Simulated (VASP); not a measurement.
# SiGe (P6_3mc) in VASP: notebook, part 5 of 6

VASP 6.6.1.

## Step 55: Equation of state, PBE, 20.65 Å³/atom

File INCAR:

```
  ADDGRID = F
  ALGO = Normal
  EDIFF = 1E-6
  ENCUT = 460
  GGA = PE
  ISIF = 2
  ISMEAR = 1
  LASPH = T
  LCHARG = F
  LREAL = F
  LWAVE = F
  NELM = 100
  PREC = Normal
  SIGMA = 0.15
```

File KPOINTS:

```
k-points
0
Gamma
  10 10 6
```

File POSCAR:

```
SiGe
1.0
    3.8650097000      0.0000000000      0.0000000000
   -1.9325048500      3.3471965860      0.0000000000
    0.0000000000      0.0000000000      6.3856191205
Ge Si
2 2
Direct
    0.3333333333      0.6666666667      0.0003920000
    0.6666666667      0.3333333333      0.5003920000
    0.3333333333      0.6666666667      0.3746070000
    0.6666666667      0.3333333333      0.8746070000
```

Launch:

```
$ cat potpaw_PBE.64/Ge_d/POTCAR potpaw_PBE.64/Si/POTCAR > POTCAR
$ mpirun -np 1 vasp_std > vasp.out
```

It took 24 s on 1 thread of AMD EPYC 9R45 (Zen 5), shared host; peak memory 0.16 GiB.

The run converged, but some of its settings lie outside the range that counts as converged, so its numbers aren't taken as properties of the crystal.

What came out:

```
Free energy            : -19.6585 eV
Pressure               : 4.8 GPa
Largest force          : 0.028 eV/Å
Band gap on the k mesh : 0.40 eV, indirect (least direct gap 0.56 eV)
```

## Step 56: Equation of state, PBE, 21.93 Å³/atom

INCAR is that of step 55.

KPOINTS is that of step 55.

File POSCAR:

```
SiGe
1.0
    3.9431117465      0.0000000000      0.0000000000
   -1.9715558733      3.4148349424      0.0000000000
    0.0000000000      0.0000000000      6.5146562926
Ge Si
2 2
Direct
    0.3333333333      0.6666666667      0.0003920000
    0.6666666667      0.3333333333      0.5003920000
    0.3333333333      0.6666666667      0.3746070000
    0.6666666667      0.3333333333      0.8746070000
```

Launch:

```
$ cat potpaw_PBE.64/Ge_d/POTCAR potpaw_PBE.64/Si/POTCAR > POTCAR
$ mpirun -np 1 vasp_std > vasp.out
```

Run time: 31 s. Hardware: 1 thread of AMD EPYC 9R45 (Zen 5), shared host; peak memory 0.17 GiB.

These settings aren't checked as converged: the numbers below hold their error.

Results:

* Free energy: -19.7313 eV
* Pressure: -0.2 GPa
* Largest force: 0.004 eV/Å
* Band gap on the k mesh: 0.39 eV, direct

## Step 57: Equation of state, PBE, 20.65 Å³/atom

Changes to INCAR since step 56:

```diff
@@ -9,6 +9,6 @@
   LCHARG = F
-  LREAL = F
+  LREAL = Auto
   LWAVE = F
   NELM = 100
-  PREC = Normal
+  PREC = Accurate
   SIGMA = 0.15
```

KPOINTS is that of step 56.

File POSCAR:

```
SiGe
1.0
    3.8650097000      0.0000000000      0.0000000000
   -1.9325048500      3.3471965860      0.0000000000
    0.0000000000      0.0000000000      6.3856191205
Ge Si
2 2
Direct
    0.3333333333      0.6666666667      0.0003920000
    0.6666666667      0.3333333333      0.5003920000
    0.3333333333      0.6666666667      0.3746070000
    0.6666666667      0.3333333333      0.8746070000
```

Potentials or basis: VASP PAW PBE potentials, release 64 (Ge_d, Si).

Launch:

```
$ cat potpaw_PBE.64/Ge_d/POTCAR potpaw_PBE.64/Si/POTCAR > POTCAR
$ mpirun -np 1 vasp_std > vasp.out
```

Wall time 61 s (1 thread of AMD EPYC 9R45 (Zen 5), shared host); peak memory 0.18 GiB.

These settings aren't checked as converged: the numbers below hold their error.

Results:

* Free energy: -19.6600 eV
* Pressure: 4.8 GPa
* Largest force: 0.032 eV/Å
* Band gap on the k mesh: 0.40 eV, indirect (least direct gap 0.56 eV)

## Step 58: Equation of state, PBE, 21.93 Å³/atom

INCAR is that of step 57.

KPOINTS is that of step 57.

File POSCAR:

```
SiGe
1.0
    3.9431117465      0.0000000000      0.0000000000
   -1.9715558733      3.4148349424      0.0000000000
    0.0000000000      0.0000000000      6.5146562926
Ge Si
2 2
Direct
    0.3333333333      0.6666666667      0.0003920000
    0.6666666667      0.3333333333      0.5003920000
    0.3333333333      0.6666666667      0.3746070000
    0.6666666667      0.3333333333      0.8746070000
```

Launch:

```
$ cat potpaw_PBE.64/Ge_d/POTCAR potpaw_PBE.64/Si/POTCAR > POTCAR
$ mpirun -np 1 vasp_std > vasp.out
```

It took 61 s on 1 thread of AMD EPYC 9R45 (Zen 5), shared host; peak memory 0.18 GiB.

These settings aren't checked as converged: the numbers below hold their error.

What came out:

```
Free energy            : -19.7333 eV
Pressure               : -0.2 GPa
Band gap on the k mesh : 0.39 eV, direct
```

## Step 59: Equation of state, PBE, 20.65 Å³/atom

File INCAR:

```
  ADDGRID = F
  ALGO = Normal
  EDIFF = 0.01
  ENCUT = 460
  GGA = PE
  ISIF = 2
  ISMEAR = 1
  LASPH = T
  LCHARG = F
  LREAL = F
  LWAVE = F
  NELM = 100
  PREC = Accurate
  SIGMA = 0.15
```

KPOINTS is that of step 58.

File POSCAR:

```
SiGe
1.0
    3.8650097000      0.0000000000      0.0000000000
   -1.9325048500      3.3471965860      0.0000000000
    0.0000000000      0.0000000000      6.3856191205
Ge Si
2 2
Direct
    0.3333333333      0.6666666667      0.0003920000
    0.6666666667      0.3333333333      0.5003920000
    0.3333333333      0.6666666667      0.3746070000
    0.6666666667      0.3333333333      0.8746070000
```

Launch:

```
$ cat potpaw_PBE.64/Ge_d/POTCAR potpaw_PBE.64/Si/POTCAR > POTCAR
$ mpirun -np 1 vasp_std > vasp.out
```

It took 26 s on 1 thread of AMD EPYC 9R45 (Zen 5), shared host; peak memory 0.2 GiB.

The run converged, but some of its settings lie outside the range that counts as converged, so its numbers aren't taken as properties of the crystal.

Results:

| Item | Value |
| --- | --- |
| Free energy | -19.6570 eV |
| Pressure | 0.8 GPa |
| Largest force | 0.028 eV/Å |
| Band gap on the k mesh | 0.39 eV, indirect (least direct gap 0.55 eV) |

## Step 60: Equation of state, PBE, 21.93 Å³/atom

INCAR is that of step 59.

KPOINTS is that of step 59.

File POSCAR:

```
SiGe
1.0
    3.9431117465      0.0000000000      0.0000000000
   -1.9715558733      3.4148349424      0.0000000000
    0.0000000000      0.0000000000      6.5146562926
Ge Si
2 2
Direct
    0.3333333333      0.6666666667      0.0003920000
    0.6666666667      0.3333333333      0.5003920000
    0.3333333333      0.6666666667      0.3746070000
    0.6666666667      0.3333333333      0.8746070000
```

Potentials or basis: VASP PAW PBE potentials, release 64 (Ge_d, Si).

Launch:

```
$ cat potpaw_PBE.64/Ge_d/POTCAR potpaw_PBE.64/Si/POTCAR > POTCAR
$ mpirun -np 1 vasp_std > vasp.out
```

Wall time 25 s (1 thread of AMD EPYC 9R45 (Zen 5), shared host); peak memory 0.2 GiB.

These settings aren't checked as converged: the numbers below hold their error.

Results:

```yaml
Free_energy: -19.7302 eV
Pressure: -3.8 GPa
Band_gap_on_the_k_mesh: 0.39 eV, direct
```

## Step 61: Equation of state, PBE, 20.65 Å³/atom

Changes to INCAR since step 60:

```diff
@@ -2,3 +2,3 @@
   ALGO = Normal
-  EDIFF = 0.01
+  EDIFF = 0.001
   ENCUT = 460
```

KPOINTS is that of step 60.

File POSCAR:

```
SiGe
1.0
    3.8650097000      0.0000000000      0.0000000000
   -1.9325048500      3.3471965860      0.0000000000
    0.0000000000      0.0000000000      6.3856191205
Ge Si
2 2
Direct
    0.3333333333      0.6666666667      0.0003920000
    0.6666666667      0.3333333333      0.5003920000
    0.3333333333      0.6666666667      0.3746070000
    0.6666666667      0.3333333333      0.8746070000
```

Launch:

```
$ cat potpaw_PBE.64/Ge_d/POTCAR potpaw_PBE.64/Si/POTCAR > POTCAR
$ mpirun -np 1 vasp_std > vasp.out
```

Wall time 28 s (1 thread of AMD EPYC 9R45 (Zen 5), shared host); peak memory 0.19 GiB.

These settings aren't checked as converged: the numbers below hold their error.

Results:

```
Free energy            : -19.6579 eV
Pressure               : 4.6 GPa
Largest force          : 0.031 eV/Å
Band gap on the k mesh : 0.40 eV, indirect (least direct gap 0.55 eV)
```

## Step 62: Equation of state, PBE, 21.93 Å³/atom

INCAR is that of step 61.

KPOINTS is that of step 61.

File POSCAR:

```
SiGe
1.0
    3.9431117465      0.0000000000      0.0000000000
   -1.9715558733      3.4148349424      0.0000000000
    0.0000000000      0.0000000000      6.5146562926
Ge Si
2 2
Direct
    0.3333333333      0.6666666667      0.0003920000
    0.6666666667      0.3333333333      0.5003920000
    0.3333333333      0.6666666667      0.3746070000
    0.6666666667      0.3333333333      0.8746070000
```

Launch:

```
$ cat potpaw_PBE.64/Ge_d/POTCAR potpaw_PBE.64/Si/POTCAR > POTCAR
$ mpirun -np 1 vasp_std > vasp.out
```

Run time: 29 s. Hardware: 1 thread of AMD EPYC 9R45 (Zen 5), shared host; peak memory 0.2 GiB.

The run converged, but some of its settings lie outside the range that counts as converged, so its numbers aren't taken as properties of the crystal.

What came out:

- Free energy: -19.7311 eV
- Pressure: -0.3 GPa
- Largest force: 0.004 eV/Å
- Band gap on the k mesh: 0.39 eV, direct

## Step 63: Equation of state, PBE, 20.65 Å³/atom

Changes to INCAR since step 62:

```diff
@@ -2,3 +2,3 @@
   ALGO = Normal
-  EDIFF = 0.001
+  EDIFF = 1E-4
   ENCUT = 460
```

KPOINTS is that of step 62.

File POSCAR:

```
SiGe
1.0
    3.8650097000      0.0000000000      0.0000000000
   -1.9325048500      3.3471965860      0.0000000000
    0.0000000000      0.0000000000      6.3856191205
Ge Si
2 2
Direct
    0.3333333333      0.6666666667      0.0003920000
    0.6666666667      0.3333333333      0.5003920000
    0.3333333333      0.6666666667      0.3746070000
    0.6666666667      0.3333333333      0.8746070000
```

Potentials or basis: VASP PAW PBE potentials, release 64 (Ge_d, Si).

Launch:

```
$ cat potpaw_PBE.64/Ge_d/POTCAR potpaw_PBE.64/Si/POTCAR > POTCAR
$ mpirun -np 1 vasp_std > vasp.out
```

Wall time 35 s (1 thread of AMD EPYC 9R45 (Zen 5), shared host); peak memory 0.2 GiB.

These settings aren't checked as converged: the numbers below hold their error.

Results:

```yaml
Free_energy: -19.6581 eV
Pressure: 4.7 GPa
Largest_force: 0.029 eV/Å
Band_gap_on_the_k_mesh: 0.40 eV, indirect (least direct gap 0.56 eV)
```

## Step 64: Equation of state, PBE, 21.93 Å³/atom

INCAR is that of step 63.

KPOINTS is that of step 63.

File POSCAR:

```
SiGe
1.0
    3.9431117465      0.0000000000      0.0000000000
   -1.9715558733      3.4148349424      0.0000000000
    0.0000000000      0.0000000000      6.5146562926
Ge Si
2 2
Direct
    0.3333333333      0.6666666667      0.0003920000
    0.6666666667      0.3333333333      0.5003920000
    0.3333333333      0.6666666667      0.3746070000
    0.6666666667      0.3333333333      0.8746070000
```

Launch:

```
$ cat potpaw_PBE.64/Ge_d/POTCAR potpaw_PBE.64/Si/POTCAR > POTCAR
$ mpirun -np 1 vasp_std > vasp.out
```

Wall time 35 s (1 thread of AMD EPYC 9R45 (Zen 5), shared host); peak memory 0.2 GiB.

The run converged, but some of its settings lie outside the range that counts as converged, so its numbers aren't taken as properties of the crystal.

What came out:

| Quantity | Value |
| --- | --- |
| Free energy | -19.7313 eV |
| Pressure | -0.3 GPa |
| Largest force | 0.003 eV/Å |
| Band gap on the k mesh | 0.39 eV, direct |

## Step 65: Equation of state, PBE, 20.65 Å³/atom

Changes to INCAR since step 64:

```diff
@@ -2,3 +2,3 @@
   ALGO = Normal
-  EDIFF = 1E-4
+  EDIFF = 1E-5
   ENCUT = 460
```

KPOINTS is that of step 64.

File POSCAR:

```
SiGe
1.0
    3.8650097000      0.0000000000      0.0000000000
   -1.9325048500      3.3471965860      0.0000000000
    0.0000000000      0.0000000000      6.3856191205
Ge Si
2 2
Direct
    0.3333333333      0.6666666667      0.0003920000
    0.6666666667      0.3333333333      0.5003920000
    0.3333333333      0.6666666667      0.3746070000
    0.6666666667      0.3333333333      0.8746070000
```

Launch:

```
$ cat potpaw_PBE.64/Ge_d/POTCAR potpaw_PBE.64/Si/POTCAR > POTCAR
$ mpirun -np 1 vasp_std > vasp.out
```

It took 37 s on 1 thread of AMD EPYC 9R45 (Zen 5), shared host; peak memory 0.2 GiB.

These settings aren't checked as converged: the numbers below hold their error.

What came out:

* Free energy: -19.6581 eV
* Pressure: 4.8 GPa
* Largest force: 0.029 eV/Å
* Band gap on the k mesh: 0.40 eV, indirect (least direct gap 0.56 eV)

## Step 66: Equation of state, PBE, 21.93 Å³/atom

INCAR is that of step 65.

KPOINTS is that of step 65.

File POSCAR:

```
SiGe
1.0
    3.9431117465      0.0000000000      0.0000000000
   -1.9715558733      3.4148349424      0.0000000000
    0.0000000000      0.0000000000      6.5146562926
Ge Si
2 2
Direct
    0.3333333333      0.6666666667      0.0003920000
    0.6666666667      0.3333333333      0.5003920000
    0.3333333333      0.6666666667      0.3746070000
    0.6666666667      0.3333333333      0.8746070000
```

Potentials or basis: VASP PAW PBE potentials, release 64 (Ge_d, Si).

Launch:

```
$ cat potpaw_PBE.64/Ge_d/POTCAR potpaw_PBE.64/Si/POTCAR > POTCAR
$ mpirun -np 1 vasp_std > vasp.out
```

It took 38 s on 1 thread of AMD EPYC 9R45 (Zen 5), shared host; peak memory 0.2 GiB.

The run converged, but some of its settings lie outside the range that counts as converged, so its numbers aren't taken as properties of the crystal.

Results:

```
Free energy            : -19.7313 eV
Pressure               : -0.3 GPa
Largest force          : 0.003 eV/Å
Band gap on the k mesh : 0.39 eV, direct
```

## Step 67: Equation of state, PBE, 20.65 Å³/atom

Changes to INCAR since step 66:

```diff
@@ -1,4 +1,4 @@
-  ADDGRID = F
+  ADDGRID = T
   ALGO = Normal
-  EDIFF = 1E-5
+  EDIFF = 1E-6
   ENCUT = 460
```

KPOINTS is that of step 66.

File POSCAR:

```
SiGe
1.0
    3.8650097000      0.0000000000      0.0000000000
   -1.9325048500      3.3471965860      0.0000000000
    0.0000000000      0.0000000000      6.3856191205
Ge Si
2 2
Direct
    0.3333333333      0.6666666667      0.0003920000
    0.6666666667      0.3333333333      0.5003920000
    0.3333333333      0.6666666667      0.3746070000
    0.6666666667      0.3333333333      0.8746070000
```

Launch:

```
$ cat potpaw_PBE.64/Ge_d/POTCAR potpaw_PBE.64/Si/POTCAR > POTCAR
$ mpirun -np 1 vasp_std > vasp.out
```

It took 43 s on 1 thread of AMD EPYC 9R45 (Zen 5), shared host; peak memory 0.27 GiB.

The run converged, but some of its settings lie outside the range that counts as converged, so its numbers aren't taken as properties of the crystal.

Results:

```
Free energy            : -19.6581 eV
Pressure               : 4.8 GPa
Largest force          : 0.029 eV/Å
Band gap on the k mesh : 0.40 eV, indirect (least direct gap 0.56 eV)
```

## Step 68: Equation of state, PBE, 21.93 Å³/atom

INCAR is that of step 67.

KPOINTS is that of step 67.

File POSCAR:

```
SiGe
1.0
    3.9431117465      0.0000000000      0.0000000000
   -1.9715558733      3.4148349424      0.0000000000
    0.0000000000      0.0000000000      6.5146562926
Ge Si
2 2
Direct
    0.3333333333      0.6666666667      0.0003920000
    0.6666666667      0.3333333333      0.5003920000
    0.3333333333      0.6666666667      0.3746070000
    0.6666666667      0.3333333333      0.8746070000
```

Launch:

```
$ cat potpaw_PBE.64/Ge_d/POTCAR potpaw_PBE.64/Si/POTCAR > POTCAR
$ mpirun -np 1 vasp_std > vasp.out
```

Run time: 42 s. Hardware: 1 thread of AMD EPYC 9R45 (Zen 5), shared host; peak memory 0.27 GiB.

The run converged, but some of its settings lie outside the range that counts as converged, so its numbers aren't taken as properties of the crystal.

What came out:

| Quantity | Value |
| --- | --- |
| Free energy | -19.7314 eV |
| Pressure | -0.2 GPa |
| Band gap on the k mesh | 0.39 eV, direct |

## Step 69: Equation of state, PBE, 20.65 Å³/atom

Changes to INCAR since step 68:

```diff
@@ -1,2 +1,2 @@
-  ADDGRID = T
+  ADDGRID = F
   ALGO = Normal
@@ -7,3 +7,3 @@
   ISMEAR = 1
-  LASPH = T
+  LASPH = F
   LCHARG = F
```

KPOINTS is that of step 68.

File POSCAR:

```
SiGe
1.0
    3.8650097000      0.0000000000      0.0000000000
   -1.9325048500      3.3471965860      0.0000000000
    0.0000000000      0.0000000000      6.3856191205
Ge Si
2 2
Direct
    0.3333333333      0.6666666667      0.0003920000
    0.6666666667      0.3333333333      0.5003920000
    0.3333333333      0.6666666667      0.3746070000
    0.6666666667      0.3333333333      0.8746070000
```

Potentials or basis: VASP PAW PBE potentials, release 64 (Ge_d, Si).

Launch:

```
$ cat potpaw_PBE.64/Ge_d/POTCAR potpaw_PBE.64/Si/POTCAR > POTCAR
$ mpirun -np 1 vasp_std > vasp.out
```

Run time: 37 s. Hardware: 1 thread of AMD EPYC 9R45 (Zen 5), shared host; peak memory 0.2 GiB.

These settings aren't checked as converged: the numbers below hold their error.

Results:

- Free energy: -19.6591 eV
- Pressure: 4.8 GPa
- Largest force: 0.028 eV/Å
- Band gap on the k mesh: 0.40 eV, indirect (least direct gap 0.56 eV)

## Step 70: Equation of state, PBE, 21.93 Å³/atom

INCAR is that of step 69.

KPOINTS is that of step 69.

File POSCAR:

```
SiGe
1.0
    3.9431117465      0.0000000000      0.0000000000
   -1.9715558733      3.4148349424      0.0000000000
    0.0000000000      0.0000000000      6.5146562926
Ge Si
2 2
Direct
    0.3333333333      0.6666666667      0.0003920000
    0.6666666667      0.3333333333      0.5003920000
    0.3333333333      0.6666666667      0.3746070000
    0.6666666667      0.3333333333      0.8746070000
```

Launch:

```
$ cat potpaw_PBE.64/Ge_d/POTCAR potpaw_PBE.64/Si/POTCAR > POTCAR
$ mpirun -np 1 vasp_std > vasp.out
```

Run time: 38 s. Hardware: 1 thread of AMD EPYC 9R45 (Zen 5), shared host; peak memory 0.2 GiB.

These settings aren't checked as converged: the numbers below hold their error.

Results:

```
Free energy            : -19.7317 eV
Pressure               : -0.2 GPa
Band gap on the k mesh : 0.39 eV, direct
```

## Step 71: Equation of state, PBE, 20.65 Å³/atom

File INCAR:

```
  ADDGRID = F
  ALGO = Normal
  EDIFF = 1E-4
  ENCUT = 460
  GGA = PE
  ISIF = 2
  ISMEAR = 1
  LASPH = T
  LCHARG = F
  LREAL = Auto
  LWAVE = F
  NELM = 100
  PREC = Normal
  SIGMA = 0.15
```

KPOINTS is that of step 70.

File POSCAR:

```
SiGe
1.0
    3.8650097000      0.0000000000      0.0000000000
   -1.9325048500      3.3471965860      0.0000000000
    0.0000000000      0.0000000000      6.3856191205
Ge Si
2 2
Direct
    0.3333333333      0.6666666667      0.0003920000
    0.6666666667      0.3333333333      0.5003920000
    0.3333333333      0.6666666667      0.3746070000
    0.6666666667      0.3333333333      0.8746070000
```

Launch:

```
$ cat potpaw_PBE.64/Ge_d/POTCAR potpaw_PBE.64/Si/POTCAR > POTCAR
$ mpirun -np 1 vasp_std > vasp.out
```

Wall time 21 s (1 thread of AMD EPYC 9R45 (Zen 5), shared host); peak memory 0.14 GiB.

The run converged, but some of its settings lie outside the range that counts as converged, so its numbers aren't taken as properties of the crystal.

Results:

| Property | Result |
| --- | --- |
| Free energy | -19.6599 eV |
| Pressure | 4.7 GPa |
| Largest force | 0.026 eV/Å |
| Band gap on the k mesh | 0.40 eV, indirect (least direct gap 0.56 eV) |

## Step 72: Equation of state, PBE, 21.93 Å³/atom

INCAR is that of step 71.

KPOINTS is that of step 71.

File POSCAR:

```
SiGe
1.0
    3.9431117465      0.0000000000      0.0000000000
   -1.9715558733      3.4148349424      0.0000000000
    0.0000000000      0.0000000000      6.5146562926
Ge Si
2 2
Direct
    0.3333333333      0.6666666667      0.0003920000
    0.6666666667      0.3333333333      0.5003920000
    0.3333333333      0.6666666667      0.3746070000
    0.6666666667      0.3333333333      0.8746070000
```

Potentials or basis: VASP PAW PBE potentials, release 64 (Ge_d, Si).

Launch:

```
$ cat potpaw_PBE.64/Ge_d/POTCAR potpaw_PBE.64/Si/POTCAR > POTCAR
$ mpirun -np 1 vasp_std > vasp.out
```

Wall time 28 s (1 thread of AMD EPYC 9R45 (Zen 5), shared host); peak memory 0.16 GiB.

The run converged, but some of its settings lie outside the range that counts as converged, so its numbers aren't taken as properties of the crystal.

What came out:

```yaml
Free_energy: -19.7327 eV
Pressure: -0.3 GPa
Largest_force: 0.004 eV/Å
Band_gap_on_the_k_mesh: 0.39 eV, direct
```

## Step 73: Equation of state, PBE, 20.65 Å³/atom

File INCAR:

```
  ADDGRID = F
  ALGO = Normal
  EDIFF = 1E-6
  ENCUT = 650
  GGA = PE
  ISIF = 2
  ISMEAR = 1
  LASPH = T
  LCHARG = F
  LREAL = F
  LWAVE = F
  NELM = 100
  PREC = Accurate
  SIGMA = 0.15
```

File KPOINTS:

```
k-points
0
Gamma
  9 9 5
```

File POSCAR:

```
SiGe
1.0
    3.8650097000      0.0000000000      0.0000000000
   -1.9325048500      3.3471965860      0.0000000000
    0.0000000000      0.0000000000      6.3856191205
Ge Si
2 2
Direct
    0.3333333333      0.6666666667      0.0003920000
    0.6666666667      0.3333333333      0.5003920000
    0.3333333333      0.6666666667      0.3746070000
    0.6666666667      0.3333333333      0.8746070000
```

Launch:

```
$ cat potpaw_PBE.64/Ge_d/POTCAR potpaw_PBE.64/Si/POTCAR > POTCAR
$ mpirun -np 1 vasp_std > vasp.out
```

Run time: 45 s. Hardware: 1 thread of AMD EPYC 9R45 (Zen 5), shared host; peak memory 0.23 GiB.

The run converged, but some of its settings lie outside the range that counts as converged, so its numbers aren't taken as properties of the crystal.

What came out:

- Free energy: -19.6566 eV
- Pressure: 4.9 GPa
- Largest force: 0.028 eV/Å
- Band gap on the k mesh: 0.44 eV, indirect (least direct gap 0.56 eV)

Caveat: an odd mesh through Γ misses points on the zone boundary, where band edges often lie.

## Step 74: Equation of state, PBE, 21.93 Å³/atom

INCAR is that of step 73.

KPOINTS is that of step 73.

File POSCAR:

```
SiGe
1.0
    3.9431117465      0.0000000000      0.0000000000
   -1.9715558733      3.4148349424      0.0000000000
    0.0000000000      0.0000000000      6.5146562926
Ge Si
2 2
Direct
    0.3333333333      0.6666666667      0.0003920000
    0.6666666667      0.3333333333      0.5003920000
    0.3333333333      0.6666666667      0.3746070000
    0.6666666667      0.3333333333      0.8746070000
```

Launch:

```
$ cat potpaw_PBE.64/Ge_d/POTCAR potpaw_PBE.64/Si/POTCAR > POTCAR
$ mpirun -np 1 vasp_std > vasp.out
```

It took 56 s on 1 thread of AMD EPYC 9R45 (Zen 5), shared host; peak memory 0.26 GiB.

These settings aren't checked as converged: the numbers below hold their error.

Results:

```yaml
Free_energy: -19.7300 eV
Pressure: -0.1 GPa
Largest_force: 0.004 eV/Å
Band_gap_on_the_k_mesh: 0.39 eV, direct
```

Caveat: an odd mesh through Γ misses points on the zone boundary, where band edges often lie.

(Part 5 of 6 ends here.)
